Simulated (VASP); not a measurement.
# ScClO (P4/nmm) in VASP: single point with PBEsol

Aim: the single point of ScClO with PBEsol.

All numbers are computed with VASP 6.6.1; they aren't measurements. Logs are shortened: lines on timing, memory, paths and dates and some standing lists are left out, and cuts for length are marked.

**1. The cell of the first run**

It takes space group P4/nmm (No. 129, tetragonal). The conventional cell has a = 3.571 Å, b = 3.571 Å, c = 7.956 Å, α = 90.00°, β = 90.00°, γ = 90.00°. Within 2.8 Å of Sc (site symmetry 4mm) lie 4 O at 2.08 Å. Cl (site symmetry 4mm) has 5 Sc at 2.94 to 3.64 Å and 4 O at 3.13 Å and 8 Cl at 3.57 to 3.78 Å within 3.9 Å. O (site symmetry -4m2) has 4 Sc at 2.08 Å and 4 O at 2.53 Å within 2.8 Å.

**2. Single point, PBEsol**

The input, INCAR:

```
ALGO = Normal
EDIFF = 1E-7
ENCUT = 520
GGA = PS
ISIF = 2
ISMEAR = -1
LASPH = True
LCHARG = True
LELF = True
LREAL = False
LVHAR = True
LWAVE = False
NBANDS = 33
NELM = 80
PREC = Accurate
SIGMA = 0.15
```

The input, KPOINTS:

```
k-points
0
Gamma
  5 5 2
```

The input, POSCAR:

```
ScClO
1.0
    3.5713700000      0.0000000000      0.0000000000
    0.0000000000      3.5713700000      0.0000000000
    0.0000000000      0.0000000000      7.9561300000
Sc Cl O
2 2 2
Direct
    0.0000000000      0.5000000000      0.1345630000
    0.5000000000      0.0000000000      0.8654370000
    0.0000000000      0.5000000000      0.6766410000
    0.5000000000      0.0000000000      0.3233590000
    0.5000000000      0.5000000000      0.0000000000
    0.0000000000      0.0000000000      0.0000000000
```

Potentials or basis: VASP PAW PBE potentials, release 64 (Sc_sv, Cl, O).

Run with:

```
> cat potpaw_PBE.64/Sc_sv/POTCAR potpaw_PBE.64/Cl/POTCAR potpaw_PBE.64/O/POTCAR > POTCAR
> mpirun -np 1 vasp_std > vasp.out
```

OUTCAR:

```text
EDIFF = 1E-7
   ENCUT = 520
   GGA = PS
   ISIF = 2
   ISMEAR = -1
   LASPH = True
   LREAL = False
   NELM = 80
   PREC = Accurate

 ion  position               nearest neighbor table
   1  0.000  0.500  0.135-   5 2.08   6 2.08   6 2.08   5 2.08   4 2.94   4 2.94   4 2.94   4 2.94
                             2 3.31   2 3.31   2 3.31   2 3.31
   2  0.500  0.000  0.865-   5 2.08   6 2.08   5 2.08   6 2.08   3 2.94   3 2.94   3 2.94   3 2.94
                             1 3.31   1 3.31   1 3.31   1 3.31
   3  0.000  0.500  0.677-   2 2.94   2 2.94   2 2.94   2 2.94
   4  0.500  0.000  0.323-   1 2.94   1 2.94   1 2.94   1 2.94
   5  0.500  0.500  0.000-   1 2.08   2 2.08   2 2.08   1 2.08
   6  0.000  0.000  0.000-   1 2.08   2 2.08   1 2.08   2 2.08

  LATTYP: Found a simple tetragonal cell.
 ALAT       =     3.5713700000
 C/A-ratio  =     2.2277529351

  Lattice vectors:

 A1 = (   3.5713700000,   0.0000000000,   0.0000000000)
 A2 = (   0.0000000000,   3.5713700000,   0.0000000000)
 A3 = (   0.0000000000,   0.0000000000,   7.9561300000)

Analysis of symmetry for initial positions (statically):
=====================================================================
 Subroutine PRICEL returns:
 Original cell was already a primitive cell.

 Routine SETGRP: Setting up the symmetry group for a
 simple tetragonal supercell.

 Subroutine GETGRP returns: Found 16 space group operations
 (whereof  8 operations were pure point group operations)
 out of a pool of 16 trial point group operations.

The static configuration has the point symmetry D_2d.
 The point group associated with its full space group is D_4h.

Analysis of symmetry for dynamics (positions and initial velocities):
=====================================================================
 Subroutine PRICEL returns:
 Original cell was already a primitive cell.

 Routine SETGRP: Setting up the symmetry group for a
 simple tetragonal supercell.

 Subroutine GETGRP returns: Found 16 space group operations
 (whereof  8 operations were pure point group operations)
 out of a pool of 16 trial point group operations.

The dynamic configuration has the point symmetry D_2d.
 The point group associated with its full space group is D_4h.

 Subroutine INISYM returns: Found 16 space group operations
 (whereof  8 operations are pure point group operations),
 and found     1 'primitive' translations

----------------------------------------------------------------------------------------

                                     Primitive cell

  volume of cell :     101.4779

  direct lattice vectors                    reciprocal lattice vectors
     3.571370000  0.000000000  0.000000000     0.280004592  0.000000000  0.000000000
     0.000000000  3.571370000  0.000000000     0.000000000  0.280004592  0.000000000
     0.000000000  0.000000000  7.956130000     0.000000000  0.000000000  0.125689248

  length of vectors
     3.571370000  3.571370000  7.956130000     0.280004592  0.280004592  0.125689248

  position of ions in fractional coordinates (direct lattice)
     0.000000000  0.500000000  0.134563000
     0.500000000  0.000000000  0.865437000
     0.000000000  0.500000000  0.676641000
     0.500000000  0.000000000  0.323359000
     0.500000000  0.500000000  0.000000000
     0.000000000  0.000000000  0.000000000

  ion indices of the primitive-cell ions
   primitive index   ion index
                 1           1
                 2           2
                 3           3
                 4           4
                 5           5
                 6           6

----------------------------------------------------------------------------------------

 KPOINTS: k-points

Automatic generation of k-mesh.
 Grid dimensions read from file:
 generate k-points for:    5    5    2

 Generating k-lattice:

  Cartesian coordinates                     Fractional coordinates (reciprocal lattice)
     0.056000918  0.000000000  0.000000000     0.200000000  0.000000000  0.000000000
     0.000000000  0.056000918  0.000000000     0.000000000  0.200000000  0.000000000
     0.000000000  0.000000000  0.062844624     0.000000000  0.000000000  0.500000000

  Length of vectors
     0.056000918  0.056000918  0.062844624

  Shift w.r.t. Gamma in fractional coordinates (k-lattice)
     0.000000000  0.000000000  0.000000000

 Subroutine IBZKPT returns following result:
 ===========================================

 Found     12 irreducible k-points:

 Following reciprocal coordinates:
            Coordinates               Weight
  0.000000  0.000000  0.000000      1.000000
  0.200000  0.000000  0.000000      4.000000
  0.400000  0.000000  0.000000      4.000000
  0.200000  0.200000  0.000000      4.000000
  0.400000  0.200000  0.000000      8.000000
  0.400000  0.400000  0.000000      4.000000
  0.000000  0.000000  0.500000      1.000000
  0.200000  0.000000  0.500000      4.000000
  0.400000  0.000000  0.500000      4.000000
  0.200000  0.200000  0.500000      4.000000
  0.400000  0.200000  0.500000      8.000000
  0.400000  0.400000  0.500000      4.000000
   k-points           NKPTS =     12   k-points in BZ     NKDIM =     12   number of bands    NBANDS=     33
   number of dos      NEDOS =    301   number of ions     NIONS =      6
   total plane-waves  NPLWV =  47040
   dimension x,y,z NGX =    28 NGY =   28 NGZ =   60
   dimension x,y,z NGXF=    56 NGYF=   56 NGZF=  120
   ions per type =               2   2   2
   NGX,Y,Z   is equivalent  to a cutoff of  13.03, 13.03, 12.54 a.u.
   NGXF,Y,Z  is equivalent  to a cutoff of  26.07, 26.07, 25.07 a.u.
 SYSTEM =  unknown system
   PREC   = accura    normal or accurate (medium, high low for compatibility)
   ISTART =      0    job   : 0-new  1-cont  2-samecut
   ICHARG =      2    charge: 1-file 2-atom 10-const
   ISPIN  =      1    spin polarized calculation?
   LNONCOLLINEAR =      F non collinear calculations
   LSORBIT =      F    spin-orbit coupling
   LASPH  =      T    aspherical Exc in radial PAW
   ENCUT  =  520.0 eV  38.22 Ry    6.18 a.u.   6.64  6.64 14.79*2*pi/ulx,y,z
   NELM   =     80;   NELMIN=  2; NELMDL= -5     # of ELM steps
   EDIFF  = 0.1E-06   stopping-criterion for ELM
   LREAL  =      F    real-space projection
   EDIFFG = 0.1E-05   stopping-criterion for IOM
   NSW    =      0    number of steps for IOM
   IBRION =     -1    ionic relax: 0-MD 1-quasi-New 2-CG
   NFREE  =      0    steps in history (QN), initial steepest desc. (CG)
   ISIF   =      2    stress and relaxation
   ISYM   =      2    0-nonsym 1-usesym 2-fastsym
   POTIM  = 0.5000    time-step for ionic-motion
   TEBEG  =    0.0;   TEEND  =   0.0 temperature during run
   PSTRESS=    0.0 pullay stress
   NELECT =      48.0000    total number of electrons
   NUPDOWN=      -1.0000    fix difference up-down
   EMIN   =  10.00;   EMAX   =-10.00  energy-range for DOS
   EFERMI =   0.00;   METHOD = LEGACY
   ISMEAR =    -1;   SIGMA  =   0.15  broadening in eV -4-tet -1-fermi 0-gaus
   EFERMI_NEDOS =   21; number of points for ismear=-14 and -15
   IALGO  =     38    algorithm
   IMIX   =      4    mixing-type and parameters
     AMIX     =   0.40;   BMIX     =  1.00
     AMIX_MAG =   1.60;   BMIX_MAG =  1.00
  volume/ion in A,a.u.               =      16.91       114.13
  Fermi-wavevector in a.u.,A,eV,Ry     =   1.275552  2.410443 22.137115  1.627032
  Thomas-Fermi vector in A             =   2.408258
   LORBIT       =      0    0 simple, 1 ext, 2 COOP (PROOUT), +10 PAW based schemes
   GGA     = PS    functional components
   LHFCALC =     F    Hartree Fock is set to
   AEXX    =    0.0000 exact exchange contribution
   IVDW    =     0    specifies the selected vdW correction
   LEPSILON=     F    determine dielectric tensor
   LRPA    =     F    only Hartree local field effects (RPA)
 non-spin polarized calculation
  energy-cutoff  :      520.00
  volume of cell :      101.48
 maximum number of plane-waves:      2754
 NGX is ok and might be reduce to    28
   NGX = 13   NGY = 13   NGZ = 29

 number of electron      48.0000010 magnetization

 Free energy of the ion-electron system (eV)
  ---------------------------------------------------
  ext. energy  EPLUGINS =         0.00000000
  ---------------------------------------------------
  free energy    TOTEN  =       -45.08303766 eV

  energy without entropy =      -45.08303121  energy(sigma->0) =      -45.08303443

 E-fermi :   3.5800     XC(G=0):  -9.9747

 val. band max:        1.7036502259   @ k =   0.0000   0.0000   0.0000
 cond. band min:       5.6672884830   @ k =   0.2000   0.2000   0.5000
 fundamental gap:      3.9636382571
 Fermi energy:         3.5799595123

 k-point     1 :       0.0000    0.0000    0.0000
  band No.  band energies     occupation
      1     -46.0423      2.00000
      2     -45.9932      2.00000
      3     -25.0426      2.00000
      4     -24.7261      2.00000
      5     -24.7261      2.00000
      6     -24.7182      2.00000
[... 25 lines left out ...]
     32       7.8477      0.00000
     33       8.2949      0.00000

 k-point     2 :       0.2000    0.0000    0.0000
  band No.  band energies     occupation
      1     -46.0344      2.00000
      2     -45.9946      2.00000
      3     -25.0380      2.00000
      4     -24.8295      2.00000
      5     -24.7114      2.00000
      6     -24.6926      2.00000
[... 25 lines left out ...]
     32       7.8544      0.00000
     33       8.1244      0.00000
[... 322 lines left out ...]
     32       7.6439      0.00000
     33       7.6769      0.00000

 k-point    12 :       0.4000    0.4000    0.5000
  band No.  band energies     occupation
      1     -46.0031      2.00000
      2     -45.9984      2.00000
      3     -25.0272      2.00000
      4     -24.9995      2.00000
      5     -24.8065      2.00000
      6     -24.7859      2.00000
[... 25 lines left out ...]
     32       7.0203      0.00000
     33       8.1668      0.00000

------------------------ aborting loop because EDIFF is reached ----------------------------------------

  FORCE on cell =-STRESS in cart. coord.  units (eV):
  Direction    XX          YY          ZZ          XY          YZ          ZX
  --------------------------------------------------------------------------------------
  -------------------------------------------------------------------------------------
  Total       -2.6832317     -2.6832317     -2.2355758      0.0000000     -0.0000000      0.0000000
  in kB      -42.3640237    -42.3640237    -35.2962375      0.0000000     -0.0000000      0.0000000
  external PRESSURE =     -40.0080950 kB  Pullay stress =       0.0000000 kB

 VOLUME and BASIS-vectors are now :
 -----------------------------------------------------------------------------
  energy-cutoff  :      520.00
  volume of cell :      101.48
      direct lattice vectors                 reciprocal lattice vectors
     3.571370000  0.000000000  0.000000000     0.280004592  0.000000000  0.000000000
     0.000000000  3.571370000  0.000000000     0.000000000  0.280004592  0.000000000
     0.000000000  0.000000000  7.956130000     0.000000000  0.000000000  0.125689248

 POSITION                                       TOTAL-FORCE (eV/Angst)
 -----------------------------------------------------------------------------------
      0.00000      1.78568      1.07060        -0.000000      0.000000     -0.412294
      1.78568      0.00000      6.88553         0.000000      0.000000      0.412294
      0.00000      1.78568      5.38344         0.000000      0.000000      0.242864
      1.78568      0.00000      2.57269        -0.000000      0.000000     -0.242864
      1.78568      1.78568      0.00000         0.000000      0.000000      0.000000
      0.00000      0.00000      0.00000         0.000000     -0.000000      0.000000
 -----------------------------------------------------------------------------------
    total drift:                                0.000000      0.000000     -0.000000

  FREE ENERGIE OF THE ION-ELECTRON SYSTEM (eV)
  ---------------------------------------------------
  free  energy   TOTEN  =       -45.0830376552 eV

  energy  without entropy=      -45.0830312129  energy(sigma->0) =      -45.08303443
```

Wall time 23 s (1 thread of Intel Xeon 6975P-C (Granite Rapids), shared host); peak memory 0.21 GiB.

What came out:

```yaml
Free_energy: -45.0830 eV
Pressure: -4.0 GPa
Largest_force: 0.412 eV/Å
Band_gap_on_the_k_mesh: 3.96 eV, indirect (least direct gap 4.00 eV)
```

Forces on the atoms (eV/Å):
```
Sc   0.000  0.000 -0.412
Sc   0.000  0.000  0.412
Cl   0.000  0.000  0.243
Cl   0.000  0.000 -0.243
O    0.000  0.000  0.000
O    0.000  0.000  0.000
```

Caveat: the PAW data sets were made with another functional, which shifts forces and pressure a little. A k mesh can miss the band edges.
